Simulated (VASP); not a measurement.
# YSn3 (Fm-3m) in VASP: single point with PBEsol

Aim: the single point of YSn3 with PBEsol.

All numbers are computed with VASP 6.6.1; they aren't measurements. Logs are shortened: lines on timing, memory, paths and dates and some standing lists are left out, and cuts for length are marked.

### 1 The cell of the first run

It takes space group Fm-3m (No. 225, cubic). The conventional cell has a = 7.528 Å, b = 7.528 Å, c = 7.528 Å, α = 90.00°, β = 90.00°, γ = 90.00°. Y (site symmetry m-3m) has 14 Sn at 3.26 to 3.76 Å within 4.3 Å. Sn (site symmetry m-3m) has 8 Sn at 3.26 Å and 6 Y at 3.76 Å within 4.3 Å. Within 4.3 Å of Sn (site symmetry -43m) lie 4 Y at 3.26 Å and 10 Sn at 3.26 to 3.76 Å.

### 2 Single point, PBEsol

Contents of INCAR:

```
SYSTEM = YSn3
PREC = Accurate ; ENCUT = 520
EDIFF = 1E-6 ; ISMEAR = -1
SIGMA = 0.1 ; LREAL = .False.
LASPH = .True. ; NELM = 100
ALGO = Normal ; ISIF = 2
LWAVE = .False. ; LCHARG = .False.
GGA = PS ; NBANDS = 34
```

Contents of KPOINTS:

```
Automatic mesh
0
Gamma
  10 10 10
  0 0 0
```

Contents of POSCAR:

```
YSn3
1.0
    0.0000000000      3.7639431513      3.7639431513
    3.7639431513      0.0000000000      3.7639431513
    3.7639431513      3.7639431513      0.0000000000
Y Sn
1 3
Direct
    0.0000000000      0.0000000000      0.0000000000
    0.5000000000      0.5000000000      0.5000000000
    0.2500000000      0.2500000000      0.2500000000
    0.7500000000      0.7500000000      0.7500000000
```

Potentials or basis: VASP PAW PBE potentials, release 64 (Y_sv, Sn_d).

The run is started by

```bash
$ cat potpaw_PBE.64/Y_sv/POTCAR potpaw_PBE.64/Sn_d/POTCAR > POTCAR
$ mpirun -np 1 vasp_std > vasp.out
```

OUTCAR:

```text
SYSTEM = YSn3
   PREC = Accurate
   ENCUT = 520
   EDIFF = 1E-6
   ISMEAR = -1
   LREAL = .False.
   LASPH = .True.
   NELM = 100
   ISIF = 2
   GGA = PS

 ion  position               nearest neighbor table
   1  0.000  0.000  0.000-   4 3.26   4 3.26   4 3.26   3 3.26   4 3.26   3 3.26   3 3.26   3 3.26
                             2 3.76   2 3.76   2 3.76   2 3.76   2 3.76   2 3.76
   2  0.500  0.500  0.500-   3 3.26   3 3.26   3 3.26   3 3.26   4 3.26   4 3.26   4 3.26   4 3.26
                             1 3.76   1 3.76   1 3.76   1 3.76   1 3.76   1 3.76
   3  0.250  0.250  0.250-   1 3.26   1 3.26   1 3.26   1 3.26   2 3.26   2 3.26   2 3.26   2 3.26

   4  0.750  0.750  0.750-   2 3.26   2 3.26   2 3.26   1 3.26   2 3.26   1 3.26   1 3.26   1 3.26

  LATTYP: Found a face centered cubic cell.
 ALAT       =     7.5278863026

  Lattice vectors:

 A1 = (   0.0000000000,   3.7639431513,   3.7639431513)
 A2 = (   3.7639431513,   0.0000000000,   3.7639431513)
 A3 = (   3.7639431513,   3.7639431513,   0.0000000000)

Analysis of symmetry for initial positions (statically):
=====================================================================
 Subroutine PRICEL returns:
 Original cell was already a primitive cell.

 Routine SETGRP: Setting up the symmetry group for a
 face centered cubic supercell.

 Subroutine GETGRP returns: Found 48 space group operations
 (whereof 48 operations were pure point group operations)
 out of a pool of 48 trial point group operations.

The static configuration has the point symmetry O_h .

Analysis of symmetry for dynamics (positions and initial velocities):
=====================================================================
 Subroutine PRICEL returns:
 Original cell was already a primitive cell.

 Routine SETGRP: Setting up the symmetry group for a
 face centered cubic supercell.

 Subroutine GETGRP returns: Found 48 space group operations
 (whereof 48 operations were pure point group operations)
 out of a pool of 48 trial point group operations.

The dynamic configuration has the point symmetry O_h .

 Subroutine INISYM returns: Found 48 space group operations
 (whereof 48 operations are pure point group operations),
 and found     1 'primitive' translations

----------------------------------------------------------------------------------------

                                     Primitive cell

  volume of cell :     106.6496

  direct lattice vectors                    reciprocal lattice vectors
     0.000000000  3.763943151  3.763943151    -0.132839413  0.132839413  0.132839413
     3.763943151  0.000000000  3.763943151     0.132839413 -0.132839413  0.132839413
     3.763943151  3.763943151  0.000000000     0.132839413  0.132839413 -0.132839413

  length of vectors
     5.323019453  5.323019453  5.323019453     0.230084613  0.230084613  0.230084613

  position of ions in fractional coordinates (direct lattice)
     0.000000000  0.000000000  0.000000000
     0.500000000  0.500000000  0.500000000
     0.250000000  0.250000000  0.250000000
     0.750000000  0.750000000  0.750000000

  ion indices of the primitive-cell ions
   primitive index   ion index
                 1           1
                 2           2
                 3           3
                 4           4

----------------------------------------------------------------------------------------

 KPOINTS: Automatic mesh

Automatic generation of k-mesh.
 Grid dimensions read from file:
 generate k-points for:   10   10   10

 Generating k-lattice:

  Cartesian coordinates                     Fractional coordinates (reciprocal lattice)
    -0.013283941  0.013283941  0.013283941     0.100000000  0.000000000  0.000000000
     0.013283941 -0.013283941  0.013283941     0.000000000  0.100000000  0.000000000
     0.013283941  0.013283941 -0.013283941     0.000000000  0.000000000  0.100000000

  Length of vectors
     0.023008461  0.023008461  0.023008461

  Shift w.r.t. Gamma in fractional coordinates (k-lattice)
     0.000000000  0.000000000  0.000000000

 Subroutine IBZKPT returns following result:
 ===========================================

 Found     47 irreducible k-points:

 Following reciprocal coordinates:
            Coordinates               Weight
  0.000000  0.000000  0.000000      1.000000
  0.100000  0.000000  0.000000      8.000000
  0.200000  0.000000  0.000000      8.000000
  0.300000  0.000000  0.000000      8.000000
  0.400000  0.000000  0.000000      8.000000
  0.500000  0.000000  0.000000      4.000000
[... 16 lines left out ...]
  0.300000  0.300000  0.000000      6.000000
  0.400000  0.300000  0.000000     24.000000
 [... further k-points ...]
   k-points           NKPTS =     47   k-points in BZ     NKDIM =     47   number of bands    NBANDS=     34
   number of dos      NEDOS =    301   number of ions     NIONS =      4
   total plane-waves  NPLWV =  64000
   dimension x,y,z NGX =    40 NGY =   40 NGZ =   40
   dimension x,y,z NGXF=    80 NGYF=   80 NGZF=   80
   ions per type =               1   3
   NGX,Y,Z   is equivalent  to a cutoff of  12.49, 12.49, 12.49 a.u.
   NGXF,Y,Z  is equivalent  to a cutoff of  24.99, 24.99, 24.99 a.u.
 SYSTEM =  YSn3
   PREC   = accura    normal or accurate (medium, high low for compatibility)
   ISTART =      0    job   : 0-new  1-cont  2-samecut
   ICHARG =      2    charge: 1-file 2-atom 10-const
   ISPIN  =      1    spin polarized calculation?
   LNONCOLLINEAR =      F non collinear calculations
   LSORBIT =      F    spin-orbit coupling
   LASPH  =      T    aspherical Exc in radial PAW
   ENCUT  =  520.0 eV  38.22 Ry    6.18 a.u.   9.90  9.90  9.90*2*pi/ulx,y,z
   NELM   =    100;   NELMIN=  2; NELMDL= -5     # of ELM steps
   EDIFF  = 0.1E-05   stopping-criterion for ELM
   LREAL  =      F    real-space projection
   EDIFFG = 0.1E-04   stopping-criterion for IOM
   NSW    =      0    number of steps for IOM
   IBRION =     -1    ionic relax: 0-MD 1-quasi-New 2-CG
   NFREE  =      0    steps in history (QN), initial steepest desc. (CG)
   ISIF   =      2    stress and relaxation
   ISYM   =      2    0-nonsym 1-usesym 2-fastsym
   POTIM  = 0.5000    time-step for ionic-motion
   TEBEG  =    0.0;   TEEND  =   0.0 temperature during run
   PSTRESS=    0.0 pullay stress
   NELECT =      53.0000    total number of electrons
   NUPDOWN=      -1.0000    fix difference up-down
   EMIN   =  10.00;   EMAX   =-10.00  energy-range for DOS
   EFERMI =   0.00;   METHOD = LEGACY
   ISMEAR =    -1;   SIGMA  =   0.10  broadening in eV -4-tet -1-fermi 0-gaus
   EFERMI_NEDOS =   21; number of points for ismear=-14 and -15
   IALGO  =     38    algorithm
   IMIX   =      4    mixing-type and parameters
     AMIX     =   0.40;   BMIX     =  1.00
     AMIX_MAG =   1.60;   BMIX_MAG =  1.00
  volume/ion in A,a.u.               =      26.66       179.93
  Fermi-wavevector in a.u.,A,eV,Ry     =   1.296723  2.450450 22.878052  1.681489
  Thomas-Fermi vector in A             =   2.428161
   LORBIT       =      0    0 simple, 1 ext, 2 COOP (PROOUT), +10 PAW based schemes
   GGA     = PS    functional components
   LHFCALC =     F    Hartree Fock is set to
   AEXX    =    0.0000 exact exchange contribution
   IVDW    =     0    specifies the selected vdW correction
   LEPSILON=     F    determine dielectric tensor
   LRPA    =     F    only Hartree local field effects (RPA)
 non-spin polarized calculation
  energy-cutoff  :      520.00
  volume of cell :      106.65
 maximum number of plane-waves:      2884
   NGX = 19   NGY = 19   NGZ = 19

 number of electron      53.0000014 magnetization

 Free energy of the ion-electron system (eV)
  ---------------------------------------------------
  ext. energy  EPLUGINS =         0.00000000
  ---------------------------------------------------
  free energy    TOTEN  =       -20.54640553 eV

  energy without entropy =      -20.45541663  energy(sigma->0) =      -20.50091108

 E-fermi :   7.3208     XC(G=0): -10.5365

 val. band max:        7.3176422069   @ k =   0.3000   0.2000   0.0000
 cond. band min:       7.3380259544   @ k =  -0.3000   0.3000   0.1000
 fundamental gap:      0.0203837475
 Fermi energy:         7.3207565739

 k-point     1 :       0.0000    0.0000    0.0000
  band No.  band energies     occupation
      1     -35.8937      2.00000
      2     -15.9305      2.00000
      3     -15.9305      2.00000
      4     -15.9305      2.00000
      5     -14.0622      2.00000
      6     -14.0622      2.00000
[... 26 lines left out ...]
     33       9.3917      0.00000
     34      12.2458      0.00000

 k-point     2 :       0.1000    0.0000    0.0000
  band No.  band energies     occupation
      1     -35.8937      2.00000
      2     -15.9304      2.00000
      3     -15.9304      2.00000
      4     -15.9303      2.00000
      5     -14.0631      2.00000
      6     -14.0631      2.00000
[... 26 lines left out ...]
     33       9.3205      0.00000
     34      12.2869      0.00000

 k-point     3 :       0.2000    0.0000    0.0000
  band No.  band energies     occupation
      1     -35.8936      2.00000
      2     -15.9303      2.00000
      3     -15.9303      2.00000
      4     -15.9299      2.00000
      5     -14.0656      2.00000
      6     -14.0656      2.00000
[... 26 lines left out ...]
     33       9.2818      0.00000
     34      12.4288      0.00000

 k-point     4 :       0.3000    0.0000    0.0000
  band No.  band energies     occupation
      1     -35.8936      2.00000
      2     -15.9301      2.00000
      3     -15.9301      2.00000
      4     -15.9294      2.00000
      5     -14.0688      2.00000
      6     -14.0688      2.00000
[... 26 lines left out ...]
     33       9.8386      0.00000
     34      12.5250      0.00000

 k-point     5 :       0.4000    0.0000    0.0000
  band No.  band energies     occupation
      1     -35.8935      2.00000
      2     -15.9300      2.00000
      3     -15.9300      2.00000
      4     -15.9290      2.00000
      5     -14.0714      2.00000
      6     -14.0714      2.00000
[... 621 lines left out ...]
 k-point    22 :      -0.2000    0.2000    0.0000
  band No.  band energies     occupation
      1     -35.8935      2.00000
      2     -15.9304      2.00000
      3     -15.9298      2.00000
      4     -15.9285      2.00000
      5     -14.0703      2.00000
      6     -14.0697      2.00000
[... 26 lines left out ...]
     33      10.4408      0.00000
     34      11.7408      0.00000

 k-point    23 :       0.3000    0.3000    0.0000
  band No.  band energies     occupation
      1     -35.8935      2.00000
      2     -15.9314      2.00000
      3     -15.9277      2.00000
      4     -15.9277      2.00000
      5     -14.0732      2.00000
      6     -14.0732      2.00000
[... 26 lines left out ...]
     33      11.1735      0.00000
     34      12.0804      0.00000

 k-point    24 :       0.4000    0.3000    0.0000
  band No.  band energies     occupation
      1     -35.8935      2.00000
      2     -15.9308      2.00000
      3     -15.9274      2.00000
      4     -15.9273      2.00000
      5     -14.0757      2.00000
      6     -14.0750      2.00000
[... 26 lines left out ...]
     33      11.1475      0.00000
     34      11.8387      0.00000

 [... further k-points ...]
[... 5 lines left out ...]
  --------------------------------------------------------------------------------------
  -------------------------------------------------------------------------------------
  Total       -0.0993997     -0.0993997     -0.0993997      0.0000000      0.0000000     -0.0000000
  in kB       -1.4932630     -1.4932630     -1.4932630      0.0000000      0.0000000     -0.0000000
  external PRESSURE =      -1.4932630 kB  Pullay stress =       0.0000000 kB

 VOLUME and BASIS-vectors are now :
 -----------------------------------------------------------------------------
  energy-cutoff  :      520.00
  volume of cell :      106.65
      direct lattice vectors                 reciprocal lattice vectors
     0.000000000  3.763943151  3.763943151    -0.132839413  0.132839413  0.132839413
     3.763943151  0.000000000  3.763943151     0.132839413 -0.132839413  0.132839413
     3.763943151  3.763943151  0.000000000     0.132839413  0.132839413 -0.132839413

 POSITION                                       TOTAL-FORCE (eV/Angst)
 -----------------------------------------------------------------------------------
      0.00000      0.00000      0.00000        -0.000000      0.000000     -0.000000
      3.76394      3.76394      3.76394        -0.000000      0.000000     -0.000000
      1.88197      1.88197      1.88197        -0.000000     -0.000000     -0.000000
      5.64591      5.64591      5.64591         0.000000      0.000000      0.000000
 -----------------------------------------------------------------------------------
    total drift:                               -0.000000     -0.000000      0.000000

  FREE ENERGIE OF THE ION-ELECTRON SYSTEM (eV)
  ---------------------------------------------------
  free  energy   TOTEN  =       -20.5464055311 eV

  energy  without entropy=      -20.4554166319  energy(sigma->0) =      -20.50091108
```

Run time: 2.9 min. Hardware: 1 thread of Intel Xeon Platinum 8259CL at 2.50GHz (Skylake/Cascade Lake), shared host; peak memory 0.35 GiB.

What came out:

```
Free energy            : -20.5464 eV
Pressure               : -0.1 GPa
Band gap on the k mesh : zero (an odd number of electrons rules out a gap without spin polarisation)
```

Caveat: the PAW data sets were made with another functional, which shifts forces and pressure a little; spin-orbit coupling is left out, which moves the levels of the heavy elements.
